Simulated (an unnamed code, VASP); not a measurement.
# Cross-check of BaZrO3 between VASP and the unnamed code

One calculation is typed for both programs; each brings its own data sets and cutoff. How far apart do they land? The cell is taken from a series of VASP runs on this material, whose earlier steps may have relaxed, scaled or displaced it; both programs get it as it stands.

Main program and level: unnamed code; plane waves, with VASP 6.6.1 beside it; relaxation of cell and atoms at PBEsol and relaxation of cell and atoms at r2SCAN with rVV10.

## (1) The structure

Symmetry: Pm-3m, No. 221, cubic system. Conventional cell: a = 4.191 Å, b = 4.191 Å, c = 4.191 Å, α = 90.00°, β = 90.00°, γ = 90.00°. Nearest to Ba lie 12 O at 2.96 Å. Nearest to Zr lie 6 O at 2.10 Å. Nearest to O lie 2 Zr at 2.10 Å and 4 Ba at 2.96 Å. Farther neighbours and most contacts between anions are not listed.

Coordinates:

```cif
data_structure
_symmetry_space_group_name_H-M 'Pm-3m'
_symmetry_Int_Tables_number 221
_cell_length_a 4.1913
_cell_length_b 4.1913
_cell_length_c 4.1913
_cell_angle_alpha 90.000
_cell_angle_beta 90.000
_cell_angle_gamma 90.000
_cell_volume 73.63
loop_
_atom_site_label
_atom_site_type_symbol
_atom_site_symmetry_multiplicity
_atom_site_Wyckoff_symbol
_atom_site_fract_x
_atom_site_fract_y
_atom_site_fract_z
_atom_site_occupancy
Ba1 Ba 1 a 0.00000 0.00000 0.00000 1
Zr1 Zr 1 b 0.50000 0.50000 0.50000 1
O1 O 3 c 0.50000 0.50000 0.00000 1
```

## (2) VASP: relaxation of cell and atoms, PBEsol

The relaxed volume is the usual yardstick between codes: its relative difference is about their pressure difference at one cell divided by the bulk modulus.

Lines of VASP's logs that name or quote its potential files are left out.

Contents of INCAR:

```
SYSTEM = BaZrO3
PREC = Accurate
ENCUT = 520
EDIFF = 1E-07
NELM = 100
ISMEAR = 0
SIGMA = 0.03
LREAL = .FALSE.
ALGO = Normal
GGA = PS
NBANDS = 26
LORBIT = 11
LWAVE = .FALSE.
LCHARG = .FALSE.
KPAR = 4
IBRION = 2
NSW = 50
ISIF = 3
EDIFFG = -0.002
```

Contents of POSCAR:

```
BaZrO3
1.0
    4.1913400000      0.0000000000      0.0000000000
    0.0000000000      4.1913400000      0.0000000000
    0.0000000000      0.0000000000      4.1913400000
Ba Zr O
1 1 3
Direct
    0.0000000000      0.0000000000      0.0000000000
    0.5000000000      0.5000000000      0.5000000000
    0.5000000000      0.5000000000      0.0000000000
    0.5000000000      0.0000000000      0.5000000000
    0.0000000000      0.5000000000      0.5000000000
```

Contents of KPOINTS:

```
Automatic mesh
0
Gamma
6 6 6
0 0 0
```

The projector-augmented-wave data sets are Ba_sv, Zr_sv and O (PBE family, release 64).

The run is started by

```sh
> mpirun -np 4 vasp_std
```

Numbers of over 12 decimals in the logs are rounded to 6 here.

The log of the run:

```text
[banner, memory and clock lines left out]
running    4 mpi-ranks, on    1 nodes
 distrk:  each k-point on    1 cores,    4 groups
 distr:  one band on    1 cores,    1 groups

 POSCAR found type information on POSCAR BaZrO
 POSCAR found :  3 types and       5 ions
|                                                                             |
|               ----> ADVICE to this user running VASP <----                  |
|                                                                             |
|     You enforced a specific xc type in the INCAR file but a different       |
|     [... a line on the potential file left out ...]
|     I HOPE YOU KNOW WHAT YOU ARE DOING!                                     |
|                                                                             |

 LDA part: xc-table for (Slater+PW92), standard interpolation
 POSCAR, INCAR and KPOINTS ok, starting setup
 FFT: planning ... GRIDC
 FFT: planning ... GRID_SOFT
 FFT: planning ... GRID
 WAVECAR not read
 entering main loop
       N       E                     dE             d eps       ncg     rms          rms(c)
DAV:   1     0.320850158612E+03    0.32085E+03   -0.22206E+04  1040   0.152E+03
DAV:   2    -0.294955655578E+02   -0.35035E+03   -0.34236E+03  1292   0.370E+02
DAV:   3    -0.499556435607E+02   -0.20460E+02   -0.20407E+02  1646   0.866E+01
DAV:   4    -0.504921267022E+02   -0.53648E+00   -0.53587E+00  1438   0.112E+01
DAV:   5    -0.505036428165E+02   -0.11516E-01   -0.11515E-01  1484   0.127E+00    0.291E+01
DAV:   6    -0.437756563191E+02    0.67280E+01   -0.37239E+01  1272   0.388E+01    0.134E+01
DAV:   7    -0.436683885742E+02    0.10727E+00   -0.28765E+00  1474   0.953E+00    0.803E+00
DAV:   8    -0.436261151974E+02    0.42273E-01   -0.32925E-01  1324   0.448E+00    0.678E-01
DAV:   9    -0.436220926922E+02    0.40225E-02   -0.54495E-02  1462   0.135E+00    0.497E-01
DAV:  10    -0.436228177716E+02   -0.72508E-03   -0.14399E-02  1400   0.102E+00    0.253E-01
DAV:  11    -0.436224151823E+02    0.40259E-03   -0.21101E-03  1296   0.396E-01    0.290E-02
DAV:  12    -0.436224360799E+02   -0.20898E-04   -0.12510E-04  1418   0.783E-02    0.341E-02
DAV:  13    -0.436224339586E+02    0.21213E-05   -0.10972E-05  1468   0.239E-02    0.467E-03
DAV:  14    -0.436224339765E+02   -0.17918E-07   -0.14047E-06  1256   0.928E-03    0.287E-03
DAV:  15    -0.436224339194E+02    0.57147E-07   -0.16159E-07  1068   0.360E-03
   1 F= -.43622434E+02 E0= -.43622434E+02  d E =-.436224E+02
[...]
2 F= -.43622431E+02 E0= -.43622431E+02  d E =0.304686E-05
[...]
3 F= -.43622446E+02 E0= -.43622446E+02  d E =-.119222E-04
 curvature:  -0.23 expect dE=-0.683E-06 dE for cont linesearch -0.683E-06
 ZBRENT: interpolating
 opt :   0.3775  next Energy=   -43.622446 (dE=-0.125E-04)
 bond charge predicted
       N       E                     dE             d eps       ncg     rms          rms(c)
DAV:   1    -0.436224477832E+02   -0.18542E-05   -0.79971E-05  1106   0.735E-02    0.179E-02
DAV:   2    -0.436224455039E+02    0.22794E-05   -0.90823E-06  1104   0.197E-02    0.620E-03
DAV:   3    -0.436224450996E+02    0.40424E-06   -0.13587E-06  1444   0.884E-03    0.144E-03
DAV:   4    -0.436224449908E+02    0.10884E-06   -0.33390E-07  1002   0.294E-03    0.137E-03
DAV:   5    -0.436224448800E+02    0.11074E-06   -0.41651E-08   586   0.112E-03    0.611E-04
DAV:   6    -0.436224447457E+02    0.13431E-06   -0.45825E-08   558   0.109E-03    0.172E-04
DAV:   7    -0.436224447212E+02    0.24471E-07   -0.23166E-08   562   0.778E-04
   4 F= -.43622445E+02 E0= -.43622445E+02  d E =-.108019E-04
 curvature:  -0.19 expect dE=-0.313E-06 dE for cont linesearch -0.313E-06
 trial: gam=-0.15279 g(F)=  0.414E-64 g(S)=  0.166E-05 ort = 0.880E-05 (trialstep = 0.875E+00)
 search vector abs. value=  0.588E-07
 reached required accuracy - stopping structural energy minimisation
```

OUTCAR, selected parts (step 2):

```text
ion  position               nearest neighbor table
   1  0.000  0.000  0.000-   3 2.96   4 2.96   5 2.96   4 2.96   5 2.96   3 2.96   5 2.96   5 2.96
                             3 2.96   4 2.96   4 2.96   3 2.96   2 3.63   2 3.63   2 3.63   2 3.63
   2  0.500  0.500  0.500-   3 2.10   4 2.10   5 2.10   3 2.10   4 2.10   5 2.10   1 3.63   1 3.63
                             1 3.63   1 3.63   1 3.63   1 3.63   1 3.63   1 3.63
   3  0.500  0.500  0.000-   2 2.10   2 2.10   1 2.96   1 2.96   1 2.96   1 2.96
   4  0.500  0.000  0.500-   2 2.10   2 2.10   1 2.96   1 2.96   1 2.96   1 2.96
   5  0.000  0.500  0.500-   2 2.10   2 2.10   1 2.96   1 2.96   1 2.96   1 2.96

  LATTYP: Found a simple cubic cell.
 ALAT       =     4.1913400000

 Subroutine GETGRP returns: Found 48 space group operations
 (whereof 48 operations were pure point group operations)

The static configuration has the point symmetry O_h .

 Found     20 irreducible k-points:

   k-points           NKPTS =     20   k-points in BZ     NKDIM =     20   number of bands    NBANDS=     26

   dimension x,y,z NGX =    32 NGY =   32 NGZ =   32
   dimension x,y,z NGXF=    64 NGYF=   64 NGZF=   64

   ENCUT  =  520.0 eV  38.22 Ry    6.18 a.u.   7.79  7.79  7.79*2*pi/ulx,y,z

   NELECT =      40.0000    total number of electrons

 k-points in reciprocal lattice and weights: Automatic mesh
   0.00000000  0.00000000  0.00000000       0.005
   0.16666667  0.00000000  0.00000000       0.028
   0.33333333  0.00000000  0.00000000       0.028
   0.50000000  0.00000000  0.00000000       0.014
   0.16666667  0.16666667  0.00000000       0.056
   0.33333333  0.16666667  0.00000000       0.111
   0.50000000  0.16666667  0.00000000       0.056
   0.33333333  0.33333333  0.00000000       0.056
   0.50000000  0.33333333  0.00000000       0.056
[...]
0.50000000  0.50000000  0.33333333       0.028
   0.50000000  0.50000000  0.50000000       0.005

 average (electrostatic) potential at core
       1 -33.4956       2 -77.9216       3 -69.3642       4 -69.3642       5 -69.3642

 E-fermi :   3.8524

 k-point     1 :       0.0000    0.0000    0.0000
  band No.  band energies     occupation
    ...
     16       2.6352      2.00000
     17       2.6352      2.00000
     18       3.4179      2.00000
     19       3.4179      2.00000
     20       3.4179      2.00000
     21       6.7439      0.00000
     22       6.7439      0.00000
     23       6.7439      0.00000
     24       8.1803      0.00000
     25       8.1803      0.00000
    ...

 k-point     2 :       0.1667    0.0000    0.0000
  band No.  band energies     occupation
    ...
     16       2.3808      2.00000
     17       2.4287      2.00000
     18       2.7530      2.00000
     19       3.3307      2.00000
     20       3.3307      2.00000
     21       6.8426      0.00000
     22       7.3658      0.00000
     23       7.3658      0.00000
     24       8.6233      0.00000
     25       8.6360      0.00000
    ...

 k-point     3 :       0.3333    0.0000    0.0000
  band No.  band energies     occupation
    ...
     16       2.0099      2.00000
     17       2.0377      2.00000
     18       2.0724      2.00000
     19       3.2234      2.00000
     20       3.2234      2.00000
     21       7.0678      0.00000
     22       8.6091      0.00000
     23       8.6091      0.00000
     24       9.5211      0.00000
     25       9.6501      0.00000
    ...

  Total       -0.0075656     -0.0075656     -0.0075656     -0.0000000     -0.0000000      0.0000000
  in kB       -0.1646974     -0.1646974     -0.1646974     -0.0000000     -0.0000000      0.0000000
  external PRESSURE =      -0.1646974 kB  Pullay stress =       0.0000000 kB

  energy-cutoff  :      520.00
  volume of cell :       73.60
      direct lattice vectors                 reciprocal lattice vectors
     4.190726369 -0.000000000 -0.000000000     0.238622117  0.000000000  0.000000000
    -0.000000000  4.190726369 -0.000000000     0.000000000  0.238622117  0.000000000
    -0.000000000 -0.000000000  4.190726369     0.000000000  0.000000000  0.238622117

 POSITION                                       TOTAL-FORCE (eV/Angst)
 -----------------------------------------------------------------------------------
      0.00000      0.00000      0.00000        -0.000000      0.000000      0.000000
      2.09536      2.09536      2.09536         0.000000     -0.000000      0.000000
      2.09536      2.09536     -0.00000        -0.000000      0.000000      0.000000
      2.09536     -0.00000      2.09536        -0.000000     -0.000000      0.000000
     -0.00000      2.09536      2.09536         0.000000     -0.000000      0.000000
 -----------------------------------------------------------------------------------
    total drift:                                0.000000     -0.000000     -0.000000

  FREE ENERGIE OF THE ION-ELECTRON SYSTEM (eV)
  ---------------------------------------------------
  free  energy   TOTEN  =       -43.6224447212 eV

  energy  without entropy=      -43.6224447212  energy(sigma->0) =      -43.62244472

 reached required accuracy - stopping structural energy minimisation

 total charge
# of ion       s       p       d       tot
------------------------------------------
    1        1.997   5.616   0.275   7.888
    2        2.203   6.086   1.446   9.735
    3        1.557   3.465   0.000   5.022
    4        1.557   3.465   0.000   5.022
    5        1.557   3.465   0.000   5.022
--------------------------------------------------
tot          8.871  22.098   1.721  32.690

[... 3 further parts left out ...]
```

Harder data sets than Ba_sv exist (the GW ones), and pressures, volumes and forces can shift noticeably with them.

## (3) the unnamed code: relaxation of cell and atoms, PBEsol

The unnamed code runs on its default PAW (the set named soft_2) files.

The same cell, functional, mesh and smearing now go to the unnamed code, which takes its cutoff from its data sets.

Contents of input.yaml:

```yaml
crystal:
  lattice:
    - [4.19134, 0.0, 0.0]
    - [0.0, 4.19134, 0.0]
    - [0.0, 0.0, 4.19134]
  atoms:
    - { symbol: Ba, position: [0.0, 0.0, 0.0] }
    - { symbol: Zr, position: [0.5, 0.5, 0.5] }
    - { symbol: O, position: [0.5, 0.5, 0.0] }
    - { symbol: O, position: [0.5, 0.0, 0.5] }
    - { symbol: O, position: [0.0, 0.5, 0.5] }
hamiltonian:
  xc: pbesol
  pseudopotentials: { kind: paw }
kpoints:
  mp_grid: { grid: [6, 6, 6] }
scf:
  occupations: { method: gaussian, width: 0.03 }
relax:
  f_tol: 0.01
  max_steps: 60
  cell: { stress_tol: 0.05 }
output:
  forces: true
  stress: true
  write_density: true
  write_potential: true
  elf: true
  volumetric_format: npy
```

The run is started by

```sh
> dft run input.yaml --threads 4 --pin off --max-ram 9216MiB --backend cpu --events-out ev --progress --plain --runs-dir out
```

The log of the run:

```text
Engine: dft, aarch64-unknown-linux-gnu
Pseudopotentials: kind: paw
Pseudopotential: Ba, paw, valence charge 10, recommended cutoff 420 eV (normal), Ba.paw
Pseudopotential: Zr, paw, valence charge 12, recommended cutoff 420 eV (normal), Zr.paw
Pseudopotential: O, paw, valence charge 6, recommended cutoff 420 eV (normal), O.paw
Functional definition: PBEsol
  exchange = pbesol_x
  correlation = pbesol_c
Crystal: 5 atoms, lattice volume = 73.631 Å³
Basis set: ecut = 420 eV, 1419 PW (Γ), exchange–correlation on 60×60×60 points (8 copies of the dense FFT grid, shifted against one another)
Bands: 25, of which v1, the nominal top of the filled ones, is band 20 counted from 1 (19 counted from 0)
Symmetry: 48 space group operations
Space group: Pm-3m (ITA 221), of the structure as read, at distance tolerance 4.2e-5 Å
k-points: 20 of 216
Non-local potential: Ba, projectors of the file, l = 0: 3, l = 1: 2, l = 2: 2, l = 3: 2
Non-local potential: Zr, projectors of the file, l = 0: 3, l = 1: 2, l = 2: 2, l = 3: 2
Non-local potential: O, projectors of the file, l = 0: 2, l = 1: 2, l = 2: 1
PAW form: soft (Blöchl's): semilocal exchange-correlation on the pseudo side does not see the compensation charge
PAW frozen core: Ba, regenerated for the run's functional, and the local potential with it (the file was generated under x = pbe(κ = 0.804, μ = 0.219515), c = pbe(β = 0.066725))
PAW frozen core: Zr, regenerated for the run's functional, and the local potential with it (the file was generated under x = pbe(κ = 0.804, μ = 0.219515), c = pbe(β = 0.066725))
PAW frozen core: O, regenerated for the run's functional, and the local potential with it (the file was generated under x = pbe(κ = 0.804, μ = 0.219515), c = pbe(β = 0.066725))
PAW one-centre angular grid: Ba, 194 points (default); XC on 64 Gauss nodes
PAW one-centre angular grid: Zr, 590 points (default); XC on 64 Gauss nodes
PAW one-centre angular grid: O, 110 points (default); XC on 64 Gauss nodes
Initial density: superposition of atomic densities (neutral atoms: chi_scale 0, normalization atom), corrected by the library's trained network
Initial wavefunctions: pseudopotential atomic-orbital guess
Functional: x = pbesol(κ = 0.804, μ = 0.123457), c = pbesol(β = 0.046)
SCF iter   1: F=—  HF=-11683.030119 eV  |F-HF|=—  |Δ(HF+E_count)|=         —  Δρ=1.59e-2  dr2=1.61e-1  ethr=1.77e-3  ⟨swp⟩=7.5  Hψ=2688  notcnv=0
preconditioner: auto → Resta (q_TF=auto, 2.464 Å⁻¹)  ε∞=3.8  [insulator: Δε(μ)=2.919 eV  Ē_g=15.977 eV  σ=0.030 eV  W_gap=1.00  n_scr=18 (ndim 8)  ℏωp=26.7 eV  f_vac=0.000  D(μ)=0.00/eV (n_scr^D=0)  ε∞_Penn≈3.8]
SCF iter   2: F=—  HF=-11682.993435 eV  |F-HF|=—  |Δ(HF+E_count)|=   3.67e-2  Δρ=4.89e-3  dr2=1.18e-2  ethr=4.03e-4  ⟨swp⟩=2.2  Hψ=1016  notcnv=0  defer=19
SCF iter   3: F=—  HF=-11682.990717 eV  |F-HF|=—  |Δ(HF+E_count)|=   2.72e-3  Δρ=1.16e-3  dr2=7.65e-4  ethr=2.96e-5  ⟨swp⟩=2.1  Hψ=843  notcnv=0  defer=20
SCF iter   4: F=—  HF=-11682.990705 eV  |F-HF|=—  |Δ(HF+E_count)|=   1.15e-5  Δρ=1.57e-4  dr2=9.98e-6  ethr=1.91e-6  ⟨swp⟩=2.1  Hψ=830  notcnv=0  defer=20
SCF iter   5: F=—  HF=-11682.990719 eV  |F-HF|=—  |Δ(HF+E_count)|=   1.41e-5  Δρ=4.04e-5  dr2=1.20e-6  ethr=2.49e-8  ⟨swp⟩=2.0  Hψ=878  notcnv=0  defer=20
SCF iter   6: F=-11682.990719 eV  HF=-11682.990719 eV  |F-HF|=7.08e-8  |Δ(HF+E_count)|=   6.90e-8  Δρ=1.01e-5  dr2=6.84e-8  ethr=2.50e-10  ⟨swp⟩=7.6  Hψ=3538  notcnv=0
SCF 1 converged in 6 iterations: F = -11682.990719 eV  dr2 = 6.84e-8
  greatest PAW one-centre occupation: 0.996 electrons in one spin orbital (limit 2), on the Zr atom at site 1 (counted from 0), in its partial waves of l = 0
relax step   1: F+E_penalty+E_count = -11682.99071939 eV  Δ(F+E_penalty+E_count) = +0.000e0 eV  max|allowed force component| = 2.837e-29 eV/Å  Δτ_max = 0.0000 Å  P = -1.231 GPa  Ω = 73.631 Å³  (6 SCF iters, dr2 threshold 1.00e-7 eV, accepted)
[...]
relax step   2: F+E_penalty+E_count = -11682.99505295 eV  Δ(F+E_penalty+E_count) = -4.334e-3 eV  max|allowed force component| = 2.535e-29 eV/Å  Δτ_max = 0.0000 Å  P = +0.679 GPa  Ω = 72.794 Å³  energy of the carried Pulay correction = +2.845e-3 eV  (5 SCF iters, dr2 threshold 5.00e-7 eV, accepted)
[...]
relax step   3: F+E_penalty+E_count = -11682.99466180 eV  Δ(F+E_penalty+E_count) = +3.912e-4 eV  max|allowed force component| = 1.310e-29 eV/Å  Δτ_max = 0.0000 Å  P = -0.008 GPa  Ω = 73.089 Å³  energy of the carried Pulay correction = +1.837e-3 eV  (4 SCF iters, dr2 threshold 5.00e-7 eV, accepted)
[...]
relax step   4: F+E_penalty+E_count = -11682.99333238 eV  Δ(F+E_penalty+E_count) = +1.329e-3 eV  max|allowed force component| = 4.339e-30 eV/Å  Δτ_max = 0.0000 Å  P = -0.048 GPa  Ω = 73.089 Å³  stress off target by 4.82e-2 GPa  SCF on the basis re-selected at this cell (its energy is not comparable with the rows above)  (6 SCF iters)
basis re-selected at this cell: Δ(F+E_penalty+E_count) = +1.329e-3 eV, ΔP = -0.040 GPa vs the last step (what re-selecting the basis moved, of the pressure what is left beyond the Pulay correction that the steps carried, after the strain that the cell walked since its last selection, with what the two solves' SCF thresholds leave and, on support functions, any second-order correction that the steps lacked; it is no m [...]
SCF converged after 6 iterations
Free energy (F): -11682.993332 eV
Harris-Foulkes:  -11682.993332 eV  (|F-HF|=0.00e0)
Internal energy: -11682.993332 eV  (E = F + TS)
E sigma→0 (E₀):  -11682.993332 eV
Fermi energy:    11.357087 eV
--- Per-component energies (eV) ---
  E_band       = -91.481286
  E_kinetic    = 1031.472190
  E_local      = -1929.070254  (includes V_loc(G=0)·N_el)
  E_nonlocal   = 279.852788
  E_hartree    = 680.865181
  E_xc         = -550.288644
  E_vxc        = -612.180806  (∫ρ·V_xc dr)
  E_paw        = -8495.844243  (= ΣΔE_a)
  E_vpaw       = -223.292932  (= ΣTr[D̂ρ^β])
  E_aug_tail   = 0.007366  (compensation charges beyond the density's cutoff)
  E_ewald      = -2700.410735
  E_core_change = 0.423017  (= ΣΔE_core)
  E_smearing   = -0.000000  (= −TS)
  E_closure    = -0.000000  (closes the sum)
  Σ components = -11682.993332   (vs F -11682.993332, Δ=0.00e0)
--- Forces (eV/Å), atoms counted from 1 ---
  atom   1  Ba     0.00000000    -0.00000000     0.00000000
  atom   2  Zr     0.00000000    -0.00000000     0.00000000
  atom   3  O      0.00000000     0.00000000    -0.00000000
  atom   4  O      0.00000000    -0.00000000    -0.00000000
  atom   5  O      0.00000000     0.00000000     0.00000000
  max |Σ_I F_I| component: 1.51e-29 eV/Å
--- Stress (GPa, compression-positive) ---
       -0.048189       0.000000       0.000000
        0.000000      -0.048189       0.000000
        0.000000       0.000000      -0.048189
  P = ⅓ Tr σ = -0.0482 GPa (-0.482 kbar)
--- Band table (eV; the first three rows and the last of 20) ---
  k-point 0: bands = [... 16 lower, 8.7452, 9.5870, 9.5870, 9.5870, 12.9439, 12.9439, 12.9439, 14.4201, ... 1 higher]
  k-point 1: bands = [... 16 lower, 8.5538, 8.9178, 9.4996, 9.4996, 13.0278, 13.5610, 13.5610, 14.8492, ... 1 higher]
  k-point 2: bands = [... 16 lower, 8.2043, 8.2224, 9.3931, 9.3931, 13.2160, 14.8000, 14.8000, 15.7444, ... 1 higher]
  k-point 19: bands = [... 16 lower, 7.2525, 9.7703, 9.7703, 9.7703, 15.7935, 15.7935, 15.7935, 16.8243, ... 1 higher]
--- Relaxed structure (3 steps of the walk, 3 accepted, 1 SCFs on fresh bases) ---
  F+E_penalty+E_count = -11682.99333238 eV   max|allowed force component| = 4.339e-30 eV/Å   (the final SCF, on the basis selected at the relaxed cell)
  cell:  # Å, volume = 73.0894 Å³
    - [4.181044, 0.0, 0]
    - [0, 4.181044, 0]
    - [0, 0, 4.181044]
  atoms:
    - { symbol: Ba, position: [0, 0, 0] }
    - { symbol: Zr, position: [0.5, 0.5, 0.5] }
    - { symbol: O, position: [0.5, 0.5, 0] }
    - { symbol: O, position: [0.5, 0, 0.5] }
    - { symbol: O, position: [0, 0.5, 0.5] }
```

It took 2.4 s on 4 threads of Arm Neoverse V2, shared host; peak memory 0.42 GiB; 8.3 s of CPU time.

## (4) Side by side

Known differences besides the potentials themselves: both relaxations stop at a tolerance, which leaves soft axes loose, and VASP keeps its plane-wave basis; the cutoff is 420 eV in the unnamed code and 520 eV in VASP; the unnamed code makes its cores anew for this functional, VASP keeps those of its PBE data sets; VASP leaves aspherical gradient terms in its spheres out (LASPH is not set), the unnamed code keeps them; the unnamed code adds a Pulay correction to the stress that steers its cell, VASP none. Total energies have different zeros and are not compared.

Compared:

```csv
quantity,unnamed code,VASP,difference
volume (Å³),73.09,73.60,-0.69 %
"edge a after relaxation, in the typed setting (Å)",4.181,4.191,-0.23 %
```

The walks stopped with -0.05 GPa left in the unnamed code and -0.02 GPa in VASP; each walk ends within a tolerance, so the volume difference is uncertain by about these residues over the bulk modulus, most in soft cells.

[end of part 1 of 2]

[Lines on the potential files, build, host, timing and source positions are cut from VASP's logs without a mark.]

[Logs are printed without paths, hosts, clocks, repeated set-up lines and the standing remarks that a program may print on its own settings, such as how far it seeks lower states.]

[Hosts, paths, dates, database ids (printed as entryN), source tags and the programs' standing remarks are cut or masked in the printed files.]
